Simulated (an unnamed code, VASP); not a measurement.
# Cross-check of GaN between VASP and the unnamed code

Wanted: the spread between two codes on one cell, functional and k mesh. The cell is taken from a series of runs on this material, whose earlier steps may have relaxed, scaled, displaced or heated it; both programs get it as it stands.

Calculated with the unnamed code; plane waves, with VASP 6.6.1 beside it; PBE.

## Step 1: Set-up

Symmetry: R3m, No. 160, trigonal system. Conventional cell: a = 3.249 Å, b = 3.249 Å, c = 7.847 Å, α = 90.00°, β = 90.00°, γ = 120.00°. Nearest to N lie 4 Ga at 1.97 to 1.98 Å. Nearest to Ga lie 4 N at 1.97 to 1.98 Å. Farther neighbours and most contacts between anions are not listed.

## Step 2: VASP: zone-centre phonons, PBE

Second derivatives magnify differences that forces hide, and they need a tight electronic threshold.

Lines of VASP's logs that name or quote its potential files are left out.

File INCAR:

```
SYSTEM = GaN
PREC = Accurate
ENCUT = 600
EDIFF = 1E-08
NELM = 120
ISMEAR = 0
SIGMA = 0.01
LREAL = .FALSE.
ALGO = Normal
GGA = PE
NBANDS = 15
LORBIT = 11
LWAVE = .FALSE.
LCHARG = .FALSE.
ISIF = 2
IBRION = 8
LEPSILON = .TRUE.
LASPH = .TRUE.
GGA_COMPAT = .FALSE.
EFERMI = MIDGAP
KPAR = 2
```

File POSCAR:

```
GaN
1.0
   -0.0212464197      2.2759118314      2.2759118314
    2.2759118314     -0.0212464197      2.2759118314
    2.2759118314      2.2759118314     -0.0212464197
N Ga
1 1
Direct
    0.2506168005      0.2506168005      0.2506168005
    0.9993831995      0.9993831995      0.9993831995
```

File KPOINTS:

```
Automatic mesh
0
Gamma
16 16 16
0 0 0
```

The projector-augmented-wave data sets are N and Ga_d (PBE family, release 64).

Command:

```
$ mpirun -np 2 vasp_std
```

Numbers of over 12 decimals in the logs are rounded to 6 here.

Log:

```text
[banner, memory and clock lines left out]
running    2 mpi-ranks, on    1 nodes
 distrk:  each k-point on    1 cores,    2 groups
 distr:  one band on    1 cores,    1 groups

 POSCAR found type information on POSCAR N Ga
 POSCAR found :  2 types and       2 ions
 LDA part: xc-table for (Slater+PW92), standard interpolation
 POSCAR, INCAR and KPOINTS ok, starting setup
 FFT: planning ... GRIDC
 FFT: planning ... GRID_SOFT
 FFT: planning ... GRID
 WAVECAR not read
 entering main loop
       N       E                     dE             d eps       ncg     rms          rms(c)
DAV:   1     0.914683499676E+02    0.91468E+02   -0.10172E+04 13724   0.231E+03
DAV:   2    -0.681748708816E+01   -0.98286E+02   -0.91641E+02 14247   0.365E+02
DAV:   3    -0.139826606566E+02   -0.71652E+01   -0.71261E+01 14134   0.835E+01
DAV:   4    -0.140825172942E+02   -0.99857E-01   -0.99818E-01 16016   0.107E+01
DAV:   5    -0.140838393219E+02   -0.13220E-02   -0.13220E-02 14887   0.110E+00    0.756E+00
DAV:   6    -0.121527335499E+02    0.19311E+01   -0.52491E+00 18828   0.415E+01    0.268E+00
DAV:   7    -0.121570517786E+02   -0.43182E-02   -0.31635E-01 13980   0.729E+00    0.173E+00
DAV:   8    -0.121539816169E+02    0.30702E-02   -0.70197E-02 14204   0.361E+00    0.833E-01
DAV:   9    -0.121492829369E+02    0.46987E-02   -0.15926E-02 19063   0.290E+00    0.221E-01
DAV:  10    -0.121496853815E+02   -0.40244E-03   -0.15026E-03 13986   0.542E-01    0.109E-01
DAV:  11    -0.121496081803E+02    0.77201E-04   -0.26483E-04 18357   0.284E-01    0.720E-03
DAV:  12    -0.121496143742E+02   -0.61939E-05   -0.28298E-05 14689   0.640E-02    0.676E-03
DAV:  13    -0.121496142732E+02    0.10095E-06   -0.13442E-06 16060   0.118E-02    0.164E-03
DAV:  14    -0.121496142185E+02    0.54692E-07   -0.59586E-08 16488   0.273E-03    0.724E-04
DAV:  15    -0.121496142211E+02   -0.25134E-08   -0.37465E-09 11435   0.613E-04
   1 F= -.12149614E+02 E0= -.12149614E+02  d E =0.000000E+00
 Linear response reoptimize wavefunctions to high precision
DAV:   1    -0.121496142300E+02   -0.88889E-08   -0.47238E-10 10133   0.289E-04
DAV:   2    -0.121496142300E+02   -0.20918E-10   -0.10947E-10  8194   0.112E-04
 Linear response G [H, r] |phi>, progress :
  Direction:   1
       N       E                     dE             d eps       ncg     rms
 LRF_COMMUTATOR internal error: the vector H(1)-e(1) S(1) |phi(0)> is not orthog
 onal to |phi(0)> (1.003864279205402E-004,9.922618282587337E-016)
 LRF_COMMUTATOR internal error: the vector H(1)-e(1) S(1) |phi(0)> is not orthog
 onal to |phi(0)> (1.019683470180333E-004,-5.686423554251974E-015)
 LRF_COMMUTATOR internal error: the vector H(1)-e(1) S(1) |phi(0)> is not orthog
 onal to |phi(0)> (1.017158698167347E-004,3.587408148320037E-015)
 LRF_COMMUTATOR internal error: the vector H(1)-e(1) S(1) |phi(0)> is not orthog
 onal to |phi(0)> (1.085532933351452E-004,1.318389841742373E-016)
 LRF_COMMUTATOR internal error: the vector H(1)-e(1) S(1) |phi(0)> is not orthog
 onal to |phi(0)> (1.143106535320682E-004,1.738192922928761E-014)
 LRF_COMMUTATOR internal error: the vector H(1)-e(1) S(1) |phi(0)> is not orthog
 onal to |phi(0)> (1.172119800891777E-004,-2.075423166658652E-014)
 LRF_COMMUTATOR internal error: the vector H(1)-e(1) S(1) |phi(0)> is not orthog
 onal to |phi(0)> (1.162228277962682E-004,-1.027650187168661E-014)
 LRF_COMMUTATOR internal error: the vector H(1)-e(1) S(1) |phi(0)> is not orthog
 onal to |phi(0)> (1.089843114224220E-004,-7.260164691658133E-014)
 LRF_COMMUTATOR internal error: the vector H(1)-e(1) S(1) |phi(0)> is not orthog
 onal to |phi(0)> (1.098204548414250E-004,-8.916478666520788E-016)
 LRF_COMMUTATOR internal error: the vector H(1)-e(1) S(1) |phi(0)> is not orthog
 onal to |phi(0)> (1.193673697417366E-004,2.259824272154987E-014)
 LRF_COMMUTATOR internal error: the vector H(1)-e(1) S(1) |phi(0)> is not orthog
 onal to |phi(0)> (1.222700187147908E-004,-3.180442020855878E-014)
 LRF_COMMUTATOR internal error: the vector H(1)-e(1) S(1) |phi(0)> is not orthog
 onal to |phi(0)> (1.148389788213772E-004,1.319083731132764E-014)
 LRF_COMMUTATOR internal error: the vector H(1)-e(1) S(1) |phi(0)> is not orthog
 onal to |phi(0)> (1.127556601583125E-004,-1.165734175856414E-015)
 LRF_COMMUTATOR internal error: the vector H(1)-e(1) S(1) |phi(0)> is not orthog
 onal to |phi(0)> (1.093771015193701E-004,3.886474475578439E-014)
 LRF_COMMUTATOR internal error: the vector H(1)-e(1) S(1) |phi(0)> is not orthog
 onal to |phi(0)> (1.009856136384643E-004,-2.515349040166370E-015)
 LRF_COMMUTATOR internal error: the vector H(1)-e(1) S(1) |phi(0)> is not orthog
 onal to |phi(0)> (1.169281979165188E-004,1.323247067475108E-014)
 LRF_COMMUTATOR internal error: the vector H(1)-e(1) S(1) |phi(0)> is not orthog
 onal to |phi(0)> (1.356811711595851E-004,-4.118233531968940E-014)
 LRF_COMMUTATOR internal error: the vector H(1)-e(1) S(1) |phi(0)> is not orthog
 onal to |phi(0)> (1.513262625180700E-004,-7.153999614928352E-015)
[...]
RMM:   8    -0.373065005454E+00   -0.37733E-09   -0.29088E-08 24881   0.914E-04
 change of polarisation eV/A/(eV/A) component  1 :     0.746     0.135     0.034
 dielectric tensor                  component  1 :     6.647     1.024     0.258
 Linear response to external field (no local field effect), progress :
  Direction:   2
[...]
RMM:  12    -0.374784174248E+00    0.16609E-06   -0.13863E-08 54336   0.903E-05    0.106E-05
RMM:  13    -0.374784318538E+00   -0.14429E-06    0.39673E-09 17727   0.442E-05    0.170E-06
 change of polarisation eV/A/(eV/A) component  1 :     0.692     0.101    -0.110
 dielectric tensor                  component  1 :     6.236     0.764    -0.836
 Linear response to external field, progress :
  Direction:   2
       N       E                     dE             d eps       ncg     rms          rms(c)
RMM:   1    -0.555087510314E-01   -0.55509E-01    0.17072E+00 35567   0.732E+00
RMM:   2    -0.353284560633E+00   -0.29778E+00   -0.33762E-02 68320   0.154E+00    0.928E-01
RMM:   3    -0.353037130415E+00    0.24743E-03   -0.48478E-03 67901   0.570E-01    0.547E-01
RMM:   4    -0.373437480944E+00   -0.20400E-01   -0.41884E-03 66794   0.583E-01    0.424E-02
RMM:   5    -0.373778467222E+00   -0.34099E-03   -0.20733E-04 69791   0.127E-01    0.314E-02
RMM:   6    -0.374614859306E+00   -0.83639E-03   -0.40702E-05 63749   0.496E-02    0.520E-03
RMM:   7    -0.374761945292E+00   -0.14709E-03   -0.24755E-06 71755   0.132E-02    0.211E-03
RMM:   8    -0.374771420990E+00   -0.94757E-05   -0.69268E-07 68055   0.434E-03    0.260E-04
RMM:   9    -0.374784977130E+00   -0.13556E-04   -0.18334E-07 70538   0.130E-03    0.147E-04
RMM:  10    -0.374786699888E+00   -0.17228E-05   -0.86106E-08 66459   0.571E-04    0.763E-05
RMM:  11    -0.374785127191E+00    0.15727E-05   -0.47867E-08 67261   0.191E-04    0.247E-05
RMM:  12    -0.374784957287E+00    0.16990E-06   -0.43230E-08 54469   0.913E-05    0.106E-05
RMM:  13    -0.374785099362E+00   -0.14208E-06   -0.69553E-09 17772   0.449E-05    0.172E-06
 change of polarisation eV/A/(eV/A) component  2 :     0.065     0.692    -0.074
 dielectric tensor                  component  2 :     0.490     6.236    -0.562
 Linear response to external field, progress :
  Direction:   3
       N       E                     dE             d eps       ncg     rms          rms(c)
RMM:   1    -0.559617825811E-01   -0.55962E-01    0.17027E+00 35568   0.732E+00
RMM:   2    -0.353285554444E+00   -0.29732E+00   -0.33756E-02 68311   0.154E+00    0.928E-01
RMM:   3    -0.353036557779E+00    0.24900E-03   -0.48431E-03 67908   0.570E-01    0.547E-01
RMM:   4    -0.373436171130E+00   -0.20400E-01   -0.41945E-03 66771   0.583E-01    0.424E-02
RMM:   5    -0.373779079927E+00   -0.34291E-03   -0.21315E-04 69803   0.127E-01    0.314E-02
RMM:   6    -0.374615183574E+00   -0.83610E-03   -0.46864E-05 63743   0.496E-02    0.521E-03
RMM:   7    -0.374761232135E+00   -0.14605E-03   -0.37358E-06 71750   0.132E-02    0.211E-03
RMM:   8    -0.374771331696E+00   -0.10100E-04   -0.16525E-06 68040   0.436E-03    0.259E-04
RMM:   9    -0.374784936843E+00   -0.13605E-04   -0.36228E-07 70578   0.131E-03    0.146E-04
RMM:  10    -0.374786576286E+00   -0.16394E-05   -0.13677E-07 66459   0.568E-04    0.751E-05
RMM:  11    -0.374785014346E+00    0.15619E-05   -0.56301E-08 67270   0.191E-04    0.242E-05
RMM:  12    -0.374784856584E+00    0.15776E-06   -0.11576E-08 54276   0.906E-05    0.105E-05
RMM:  13    -0.374785000058E+00   -0.14347E-06    0.67784E-09 17783   0.448E-05    0.168E-06
 change of polarisation eV/A/(eV/A) component  3 :     0.101    -0.110     0.692
 dielectric tensor                  component  3 :     0.762    -0.834     6.236
 Linear response DOF=           2
 Linear response progress:
  Degree of freedom:   1/  2
       N       E                     dE             d eps       ncg     rms          rms(c)
RMM:   1    -0.235087282998E+00   -0.23509E+00    0.13532E-01 78226   0.380E+00
RMM:   2    -0.229737068938E+00    0.53502E-02   -0.84888E-03 58428   0.101E+00    0.132E-01
RMM:   3    -0.230921534776E+00   -0.11845E-02   -0.12835E-03 64731   0.309E-01    0.669E-02
RMM:   4    -0.232250371566E+00   -0.13288E-02   -0.30995E-04 62512   0.130E-01    0.186E-02
RMM:   5    -0.232394400154E+00   -0.14403E-03   -0.16127E-05 66573   0.391E-02    0.401E-03
RMM:   6    -0.232309545935E+00    0.84854E-04   -0.12680E-06 62723   0.102E-02    0.168E-03
RMM:   7    -0.232285297170E+00    0.24249E-04   -0.11508E-07 66162   0.310E-03    0.826E-05
RMM:   8    -0.232286544304E+00   -0.12471E-05   -0.16804E-08 65153   0.711E-04    0.450E-05
RMM:   9    -0.232286197126E+00    0.34718E-06   -0.11722E-08 65636   0.237E-04    0.561E-06
RMM:  10    -0.232286120624E+00    0.76501E-07   -0.11871E-08 66797   0.889E-05    0.350E-06
RMM:  11    -0.232286156689E+00   -0.36065E-07   -0.12163E-08 66107   0.462E-05    0.805E-07
RMM:  12    -0.232286166467E+00   -0.97777E-08   -0.12184E-08 61992   0.330E-05    0.295E-07
 first order change of Fermi-energy   0.64966E+00
 force on displaced ion       1 direction 1 : -10.761  -0.156  -0.156
 Born effective charge ion    1 direction 1 :  -2.690   0.010   0.010
 Linear response progress:
  Degree of freedom:   2/  2
       N       E                     dE             d eps       ncg     rms          rms(c)
RMM:   1    -0.160783178898E+00   -0.16078E+00    0.20323E-01 42141   0.864E+00
RMM:   2    -0.159210013345E+00    0.15732E-02   -0.31154E-02 64884   0.164E+00    0.524E-02
RMM:   3    -0.159351577838E+00   -0.14156E-03   -0.23043E-03 65696   0.398E-01    0.324E-02
RMM:   4    -0.158936632221E+00    0.41495E-03   -0.17760E-04 68773   0.122E-01    0.355E-03
RMM:   5    -0.158937845723E+00   -0.12135E-05   -0.26595E-05 71598   0.367E-02    0.218E-03
RMM:   6    -0.158942676038E+00   -0.48303E-05   -0.91925E-06 69828   0.125E-02    0.418E-04
RMM:   7    -0.158943016017E+00   -0.33998E-06   -0.40059E-06 72607   0.439E-03    0.304E-04
RMM:   8    -0.158944412148E+00   -0.13961E-05   -0.21807E-06 69209   0.172E-03    0.387E-05
RMM:   9    -0.158944331980E+00    0.80168E-07   -0.12631E-06 71704   0.665E-04    0.155E-05
RMM:  10    -0.158944382892E+00   -0.50912E-07   -0.71895E-07 72082   0.277E-04    0.571E-06
RMM:  11    -0.158944344386E+00    0.38505E-07   -0.43963E-07 69985   0.125E-04    0.212E-06
RMM:  12    -0.158944321047E+00    0.23340E-07   -0.25041E-07 69704   0.738E-05    0.889E-07
RMM:  13    -0.158944312396E+00    0.86503E-08   -0.13034E-07 69119   0.505E-05    0.279E-07
RMM:  14    -0.158944306898E+00    0.54979E-08   -0.80454E-08 56397   0.411E-05    0.167E-07
 first order change of Fermi-energy  -0.64885E+00
 force on displaced ion       2 direction 1 : -10.751  -0.163  -0.163
 Born effective charge ion    2 direction 1 :   2.690  -0.010  -0.010
 Born effective charges drift removed
 Linear response finished
```

Parts of OUTCAR (step 2):

```text
ion  position               nearest neighbor table
   1  0.251  0.251  0.251-   2 1.97   2 1.98   2 1.98   2 1.98
   2  0.999  0.999  0.999-   1 1.97   1 1.98   1 1.98   1 1.98

  LATTYP: Found a trigonal (rhomboedric) cell.
 ALAT       =     3.2186955027
 COS(alpha) =     0.4906432766

 Subroutine GETGRP returns: Found  6 space group operations
 (whereof  6 operations were pure point group operations)

The static configuration has the point symmetry C_3v.

 Found    417 irreducible k-points:

   k-points           NKPTS =    417   k-points in BZ     NKDIM =    417   number of bands    NBANDS=     15

   dimension x,y,z NGX =    28 NGY =   28 NGZ =   28
   dimension x,y,z NGXF=    56 NGYF=   56 NGZF=   56

   ENCUT  =  600.0 eV  44.10 Ry    6.64 a.u.   6.43  6.43  6.43*2*pi/ulx,y,z

   NELECT =      18.0000    total number of electrons

 k-points in reciprocal lattice and weights: Automatic mesh
   0.00000000  0.00000000  0.00000000       0.000
   0.06250000  0.00000000 -0.00000000       0.001
   0.12500000  0.00000000 -0.00000000       0.001
   0.18750000  0.00000000 -0.00000000       0.001
   0.25000000  0.00000000 -0.00000000       0.001
   0.31250000  0.00000000  0.00000000       0.001
   0.37500000  0.00000000 -0.00000000       0.001
   0.43750000  0.00000000 -0.00000000       0.001
   0.50000000  0.00000000 -0.00000000       0.001
[...]
-0.43750000  0.50000000  0.43750000       0.001
   0.50000000  0.50000000  0.50000000       0.000

 average (electrostatic) potential at core
       1 -62.5318       2 -63.9992

  Total       -0.4017874     -0.4017874     -0.4017874      0.1954152      0.1954152      0.1954152
  in kB      -26.9259774    -26.9259774    -26.9259774     13.0958458     13.0958458     13.0958458
  external PRESSURE =     -26.9259774 kB  Pullay stress =       0.0000000 kB

  energy-cutoff  :      600.00
  volume of cell :       23.91
      direct lattice vectors                 reciprocal lattice vectors
    -0.021246420  2.275911831  2.275911831    -0.216639502  0.218680964  0.218680964
     2.275911831 -0.021246420  2.275911831     0.218680964 -0.216639502  0.218680964
     2.275911831  2.275911831 -0.021246420     0.218680964  0.218680964 -0.216639502

 POSITION                                       TOTAL-FORCE (eV/Angst)
 -----------------------------------------------------------------------------------
      1.13544      1.13544      1.13544        -0.000618     -0.000618     -0.000618
      4.52778      4.52778      4.52778         0.000618      0.000618      0.000618
 -----------------------------------------------------------------------------------
    total drift:                               -0.000007     -0.000007     -0.000007

 MACROSCOPIC STATIC DIELECTRIC TENSOR (including local field effects in DFT)
 ------------------------------------------------------
           6.236378    -0.035824    -0.035824
          -0.035824     6.236378    -0.035824
          -0.035824    -0.035824     6.236378
 ------------------------------------------------------

 PIEZOELECTRIC TENSOR (including local field effects)  for field in x, y, z        (C/m^2)
          XX          YY          ZZ          XY          YZ          ZX
  --------------------------------------------------------------------------------
  x    -0.01855     0.01383     0.01383     0.00470    -1.04158     0.00469
  y     0.01383    -0.01855     0.01383     0.00469     0.00470    -1.04158
  z     0.01383     0.01383    -0.01855    -1.04158     0.00469     0.00470

 BORN EFFECTIVE CHARGES (including local field effects) (in |e|, cummulative output)
 ---------------------------------------------------------------------------------
 ion    1
    1    -2.69029     0.01041     0.01041
    2     0.01041    -2.69029     0.01041
    3     0.01041     0.01041    -2.69029
 ion    2
    1     2.69029    -0.01041    -0.01041
    2    -0.01041     2.69029    -0.01041
    3    -0.01041    -0.01041     2.69029

 Eigenvectors and eigenvalues of the dynamical matrix
 ----------------------------------------------------

   1 f  =   15.235104 THz    95.724979 2PiTHz  508.188352 cm-1    63.007297 meV
             X         Y         Z           dx          dy          dz
      1.135439  1.135439  1.135439    -0.526853   -0.526853   -0.526853
      4.527783  4.527783  4.527783     0.236135    0.236135    0.236135

   2 f  =   14.907278 THz    93.665188 2PiTHz  497.253261 cm-1    61.651519 meV
             X         Y         Z           dx          dy          dz
      1.135439  1.135439  1.135439    -0.057419    0.672157   -0.614738
      4.527783  4.527783  4.527783     0.025710   -0.300964    0.275254

   3 f  =   14.907278 THz    93.665188 2PiTHz  497.253261 cm-1    61.651519 meV
             X         Y         Z           dx          dy          dz
      1.135439  1.135439  1.135439     0.742989   -0.321768   -0.421221
      4.527783  4.527783  4.527783    -0.332680    0.144074    0.188605

   4 f/i=    0.001039 THz     0.006529 2PiTHz    0.034663 cm-1     0.004298 meV
             X         Y         Z           dx          dy          dz
      1.135439  1.135439  1.135439     0.236135    0.236135    0.236135
      4.527783  4.527783  4.527783     0.526853    0.526853    0.526853

   5 f/i=    0.004451 THz     0.027969 2PiTHz    0.148481 cm-1     0.018409 meV
             X         Y         Z           dx          dy          dz
      1.135439  1.135439  1.135439    -0.164415   -0.169245    0.333660
      4.527783  4.527783  4.527783    -0.367196   -0.377982    0.745179

   6 f/i=    0.004451 THz     0.027969 2PiTHz    0.148481 cm-1     0.018409 meV
             X         Y         Z           dx          dy          dz
      1.135439  1.135439  1.135439    -0.290352    0.287564    0.002788
      4.527783  4.527783  4.527783    -0.648457    0.642230    0.006227

 MACROSCOPIC STATIC DIELECTRIC TENSOR IONIC CONTRIBUTION
 ------------------------------------------------------
           5.096727    -0.113236    -0.113236
          -0.113236     5.096727    -0.113236
          -0.113236    -0.113236     5.096727
 ------------------------------------------------------

 ELASTIC MODULI CONTR FROM IONIC RELAXATION (kBar)
 Direction    XX          YY          ZZ          XY          YZ          ZX
 --------------------------------------------------------------------------------
 XX          -1.5885     -1.5847     -1.5847    -11.4568    -12.3439    -11.4862
 YY          -1.5847     -1.5885     -1.5847    -11.4862    -11.4568    -12.3439
 ZZ          -1.5847     -1.5847     -1.5885    -12.3439    -11.4862    -11.4568
 XY         -11.4568    -11.4862    -12.3439   -223.5864    -19.0586    -19.0586
 YZ         -12.3439    -11.4568    -11.4862    -19.0586   -223.5864    -19.0586
 ZX         -11.4862    -12.3439    -11.4568    -19.0586    -19.0586   -223.5864
 --------------------------------------------------------------------------------

 PIEZOELECTRIC TENSOR IONIC CONTR  for field in x, y, z        (C/m^2)
          XX          YY          ZZ          XY          YZ          ZX
  --------------------------------------------------------------------------------
  x     0.05051     0.04636     0.04636     0.01410     1.00138     0.04683
  y     0.04636     0.05051     0.04636     0.04683     0.01410     1.00138
  z     0.04636     0.04636     0.05051     1.00138     0.04683     0.01410
```

The gap is read on the k-mesh alone, so it is an upper bound where the band edges lie off the mesh. Energies printed during the response cycles are not total energies of the cell.

[end of part 1 of 2]

[Lines on the potential files, build, host, timing and source positions are cut from VASP's logs without a mark.]

[Logs are printed without paths, hosts, clocks, repeated set-up lines and the standing remarks that a program may print on its own settings, such as how far it seeks lower states.]

[Hosts, paths, dates, database ids (printed as entryN), source tags and the programs' standing remarks are cut or masked in the printed files.]

[VASP runs that did not converge can be left out without a line of their own.]
